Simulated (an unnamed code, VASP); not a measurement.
# Cross-check of Si2Ni between VASP and the unnamed code, part 2 of 2

Wanted: the spread between two codes on one cell, functional and k mesh. Of the first pair: The structure shown is the start of the unnamed-code relaxation below; VASP solves that cell, so the two are compared at the walk's first step.

VASP 6.6.1 and the unnamed code.

So far. Step 3 (VASP: single point, PBEsol, start cell, pair 1): The run ends at a pressure of 10.28 GPa, with forces up to 0.11 eV/Å.

## 6. VASP: single point, PBEsol, cell relaxed in part, pair 2

Level of this step: PBEsol, no spin polarisation; plane waves and PAW (Si, Ni) (VASP).

The same cell, functional, mesh and smearing now go to VASP, with its own data sets.

The input, INCAR:

```
SYSTEM = Si2Ni
PREC = Accurate
ENCUT = 600
EDIFF = 1E-06
NELM = 120
ISMEAR = 1
SIGMA = 0.2
LREAL = .FALSE.
ALGO = Normal
GGA = PS
NBANDS = 15
LASPH = .TRUE.
LORBIT = 11
LWAVE = .FALSE.
LCHARG = .FALSE.
ISIF = 2
GGA_COMPAT = .FALSE.
KPAR = 2
```

The input, POSCAR:

```
Si2Ni
1.0
    0.1432881286      2.7302900785      2.7302900785
    2.7302900785      0.1432881286      2.7302900785
    2.7302900785      2.7302900785      0.1432881286
Si Ni
2 1
Direct
    0.2431684654      0.2431684654      0.2431684654
    0.7568315346      0.7568315346      0.7568315346
    0.0000000000      0.0000000000      0.0000000000
```

The input, KPOINTS:

```
Automatic mesh
0
Gamma
16 16 16
0 0 0
```

The projector-augmented-wave data sets are Si and Ni (PBE family, release 64).

Run with:

```bash
$ mpirun -np 2 vasp_std
```

Numbers of over 12 decimals in the logs are rounded to 6 here.

The program printed:

```text
[banner, memory and clock lines left out]
running    2 mpi-ranks, on    1 nodes
[...]
[... a notice as in an earlier step ...]

 LDA part: xc-table for (Slater+PW92), standard interpolation
 POSCAR, INCAR and KPOINTS ok, starting setup
[...]
entering main loop
       N       E                     dE             d eps       ncg     rms          rms(c)
DAV:   1     0.727027969376E+02    0.72703E+02   -0.86795E+03 12526   0.140E+03
DAV:   2    -0.170209783191E+02   -0.89724E+02   -0.82830E+02 13336   0.246E+02
DAV:   3    -0.211319634140E+02   -0.41110E+01   -0.40231E+01 16473   0.567E+01
DAV:   4    -0.212005601098E+02   -0.68597E-01   -0.68506E-01 14545   0.681E+00
[...]
DAV:  12    -0.188625076962E+02   -0.15920E-04   -0.39087E-05 16009   0.687E-02    0.238E-02
DAV:  13    -0.188625017235E+02    0.59727E-05   -0.11670E-05 16930   0.878E-02    0.507E-03
DAV:  14    -0.188625014911E+02    0.23242E-06   -0.14091E-06  9473   0.121E-02
   1 F= -.18862501E+02 E0= -.18862535E+02  d E =0.100311E-03
```

Parts of OUTCAR (step 6):

```text
  Total        1.8848535      1.8848535      1.8848535     -0.9374206     -0.9374206     -0.9374206
  in kB       80.5205537     80.5205537     80.5205537    -40.0464140    -40.0464140    -40.0464140
  external PRESSURE =      80.5205537 kB  Pullay stress =       0.0000000 kB

 POSITION                                       TOTAL-FORCE (eV/Angst)
 -----------------------------------------------------------------------------------
      1.36268      1.36268      1.36268        -0.003542     -0.003542     -0.003542
      4.24118      4.24118      4.24118         0.003542      0.003542      0.003542
      0.00000      0.00000      0.00000         0.000000     -0.000000      0.000000
 -----------------------------------------------------------------------------------
    total drift:                                0.000000      0.000000      0.000000

  FREE ENERGIE OF THE ION-ELECTRON SYSTEM (eV)
  ---------------------------------------------------
  free  energy   TOTEN  =       -18.8625014911 eV

  energy  without entropy=      -18.8626018021  energy(sigma->0) =      -18.86253493

[... 1 part as in an earlier step ...]

[... 2 further parts left out ...]
[key lines of the parts left out:]
E-fermi :  11.0670
```

The run ends at a pressure of 8.05 GPa, with forces up to 0.0061 eV/Å.

## 7. Comparison

What differs besides the data sets and the points named for the pairs above, as far as they apply: the data sets hold 26 valence electrons in the unnamed code (on its PAW soft_1 files) and 18 in VASP; the cutoff is 420 eV in the unnamed code and 600 eV in VASP; the unnamed code's pressure holds a Pulay correction, VASP's none. Total energies have different zeros and are not compared.

Both answers:

```
      quantity  unnamed  VASP  difference
pressure (GPa)    7.99  8.05       -0.06
```

The largest component of a force difference here is 3 meV/Å.

## 8. The unnamed code: relaxation, PBEsol

The two programs are compared at the cell with which this relaxation starts, whose forces are those of its first step. The cell compared in this pair holds 37.47 Å³, against 37.50 Å³ for the pair before.

The structure compared here is the start of the unnamed-code relaxation; VASP solves that cell, so the two are compared at the walk's first step.

The input, input.yaml:

```yaml
crystal:
  lattice:
    - [0.0851508763, 2.6991007631, 2.6991007631]
    - [2.6991007631, 0.0851508763, 2.6991007631]
    - [2.6991007631, 2.6991007631, 0.0851508763]
  atoms:
    - { symbol: Si, position: [0.2468748465, 0.2468748465, 0.2468748465] }
    - { symbol: Si, position: [0.7531251535, 0.7531251535, 0.7531251535] }
    - { symbol: Ni, position: [0.0, 0.0, 0.0] }
  conventional_axes: [[-1, 1, 0], [0, -1, 1], [1, 1, 1]]
kpoints:
  mp_grid: { grid: [16, 16, 16] }
hamiltonian:
  xc: pbesol
  pseudopotentials: { kind: paw, paw: { folder: soft_1 }, xc_functional: pbe }
scf:
  occupations: { method: methfessel_paxton, width: 0.2 }
output:
  forces: true
  stress: true
  eigenvalues: true
relax:
  adjacent_minimum: "off"
  f_tol: 0.001
  max_steps: 60
  cell: { stress_tol: 0.01, fix: [a, b, gamma] }
```

Run with:

```bash
$ dft run input.yaml --threads 4 --pin off --max-ram 10240MiB --backend cpu --events-out ev --progress --plain --runs-dir out
```

The program printed:

```text
[...]
Crystal: 3 atoms, lattice volume = 37.466 Å³
Basis set: ecut = 420 eV, 749 PW (Γ), exchange–correlation on 54×54×54 points (8 copies of the dense FFT grid, shifted against one another)
Bands: 17, of which v1, the nominal top of the filled ones, is band 13 counted from 1 (12 counted from 0)
Symmetry: 12 space group operations
[...]
k-points: 417 of 4096
[...]
--- Relaxed structure (4 steps of the walk, 4 accepted, 1 SCFs on fresh bases) ---
[...]
cell:  # Å, volume = 37.8612 Å³
    - [0.104415, 2.718365, 2.718365]
    - [2.718365, 0.104415, 2.718365]
    - [2.718365, 2.718365, 0.104415]
  atoms:
    - { symbol: Si, position: [0.245062, 0.245062, 0.245062] }
    - { symbol: Si, position: [0.754938, 0.754938, 0.754938] }
    - { symbol: Ni, position: [1.1060677972040605e-19, -1.1060677972040605e-19, 0] }
[key lines of the parts left out:]
SCF converged after 6 iterations
Free energy (F): -7049.259487 eV
Fermi energy:    13.848795 eV
P = ⅓ Tr σ = 6.0090 GPa (60.090 kbar)
```

It took 54 s on 4 threads of Intel Xeon at 2.50GHz (Skylake/Cascade Lake), shared host; peak memory 0.58 GiB.

## 9. VASP: single point, PBEsol, start cell, pair 3

The same cell, functional, mesh and smearing now go to VASP, with its own data sets.

INCAR: that of step 6 with these lines changed.

```diff
@@ -2,3 +2,3 @@
 PREC = Accurate
-ENCUT = 600
+ENCUT = 520
 EDIFF = 1E-06
```

The input, POSCAR:

```
Si2Ni
1.0
    0.0851510000      2.6991010000      2.6991010000
    2.6991010000      0.0851510000      2.6991010000
    2.6991010000      2.6991010000      0.0851510000
Si Ni
2 1
Direct
    0.2468748592      0.2468748592      0.2468748592
    0.7531251408      0.7531251408      0.7531251408
    0.0000000000      0.0000000000      0.0000000000
```

KPOINTS is that of step 6.

Run with:

```bash
$ mpirun -np 2 vasp_std
```

The program printed:

```text
[... set-up lines as in an earlier step ...]
 entering main loop
       N       E                     dE             d eps       ncg     rms          rms(c)
DAV:   1     0.666611714896E+02    0.66661E+02   -0.79362E+03 12606   0.125E+03
DAV:   2    -0.175587248546E+02   -0.84220E+02   -0.77654E+02 13336   0.229E+02
DAV:   3    -0.211971839781E+02   -0.36385E+01   -0.35723E+01 16473   0.524E+01
DAV:   4    -0.212566349420E+02   -0.59451E-01   -0.59398E-01 14566   0.633E+00
[...]
DAV:  12    -0.189092671323E+02   -0.17895E-04   -0.40874E-05 16270   0.960E-02    0.245E-02
DAV:  13    -0.189092613155E+02    0.58167E-05   -0.12573E-05 16683   0.908E-02    0.469E-03
DAV:  14    -0.189092612008E+02    0.11478E-06   -0.12587E-06  9790   0.973E-03
   1 F= -.18909261E+02 E0= -.18909038E+02  d E =-.671014E-03
```

OUTCAR, selected parts (step 9):

```text
  Total        1.8791895      1.8791895      1.8791895     -0.6965911     -0.6965911     -0.6965911
  in kB       80.3600895     80.3600895     80.3600895    -29.7884407    -29.7884407    -29.7884407
  external PRESSURE =      80.3600895 kB  Pullay stress =       0.0000000 kB

 POSITION                                       TOTAL-FORCE (eV/Angst)
 -----------------------------------------------------------------------------------
      1.35370      1.35370      1.35370        -0.061489     -0.061489     -0.061489
      4.12965      4.12965      4.12965         0.061489      0.061489      0.061489
      0.00000      0.00000      0.00000        -0.000000     -0.000000     -0.000000
 -----------------------------------------------------------------------------------
    total drift:                                0.000000     -0.000000      0.000000

  FREE ENERGIE OF THE ION-ELECTRON SYSTEM (eV)
  ---------------------------------------------------
  free  energy   TOTEN  =       -18.9092612008 eV

  energy  without entropy=      -18.9085901872  energy(sigma->0) =      -18.90903753

[... 1 part as in an earlier step ...]

[... 2 further parts left out ...]
[key lines of the parts left out:]
E-fermi :  11.1734
```

The run ends at a pressure of 8.04 GPa, with forces up to 0.11 eV/Å.

## 10. Differences

What differs besides the data sets and the points named for the pairs above, as far as they apply: the data sets hold 26 valence electrons in the unnamed code (on its PAW soft_1 files) and 18 in VASP. Total energies have different zeros and are not compared.

Forces (eV/Å; atoms numbered as in POSCAR):

```
atom         unnamed x, y, z            VASP x, y, z
 Si1  -0.059, -0.059, -0.059  -0.061, -0.061, -0.061
 Si2     0.059, 0.059, 0.059     0.061, 0.061, 0.061
 Ni3     0.000, 0.000, 0.000     0.000, 0.000, 0.000
```

The forces differ by 2.2 meV/Å r.m.s., which is 4.4 % of the r.m.s. force of 0.050 eV/Å (both taken over all components).

## 11. What came out

| Property | Result |
| --- | --- |
| r.m.s. force difference (single point, PBEsol, start cell, pair 1) | 1.7 meV/Å |
| difference in pressure (single point, PBEsol, cell relaxed in part, pair 2) | -0.058 GPa |
| r.m.s. force difference (single point, PBEsol, start cell, pair 3) | 2.2 meV/Å |

**Reading.** The r.m.s. force difference is 2.2 meV/Å (single point, PBEsol, start cell, pair 3), within the 12 meV/Å picked in this series as the mark of a large difference. The data sets hold unlike numbers of valence electrons (26 in the unnamed code and 18 in VASP), so part of the differences may come from the potentials. 13 further pairs of this series are not shown here. How closely two codes agree says nothing of how well the functional describes the real material.

[Lines on the potential files, build, host, timing and source positions are cut from VASP's logs without a mark.]

[Logs are printed without paths, hosts, clocks, repeated set-up lines and the standing remarks that a program may print on its own settings, such as how far it seeks lower states.]

[Hosts, paths, dates, database ids (printed as entryN), source tags and the programs' standing remarks are cut or masked in the printed files.]

[VASP runs that did not converge can be left out without a line of their own.]
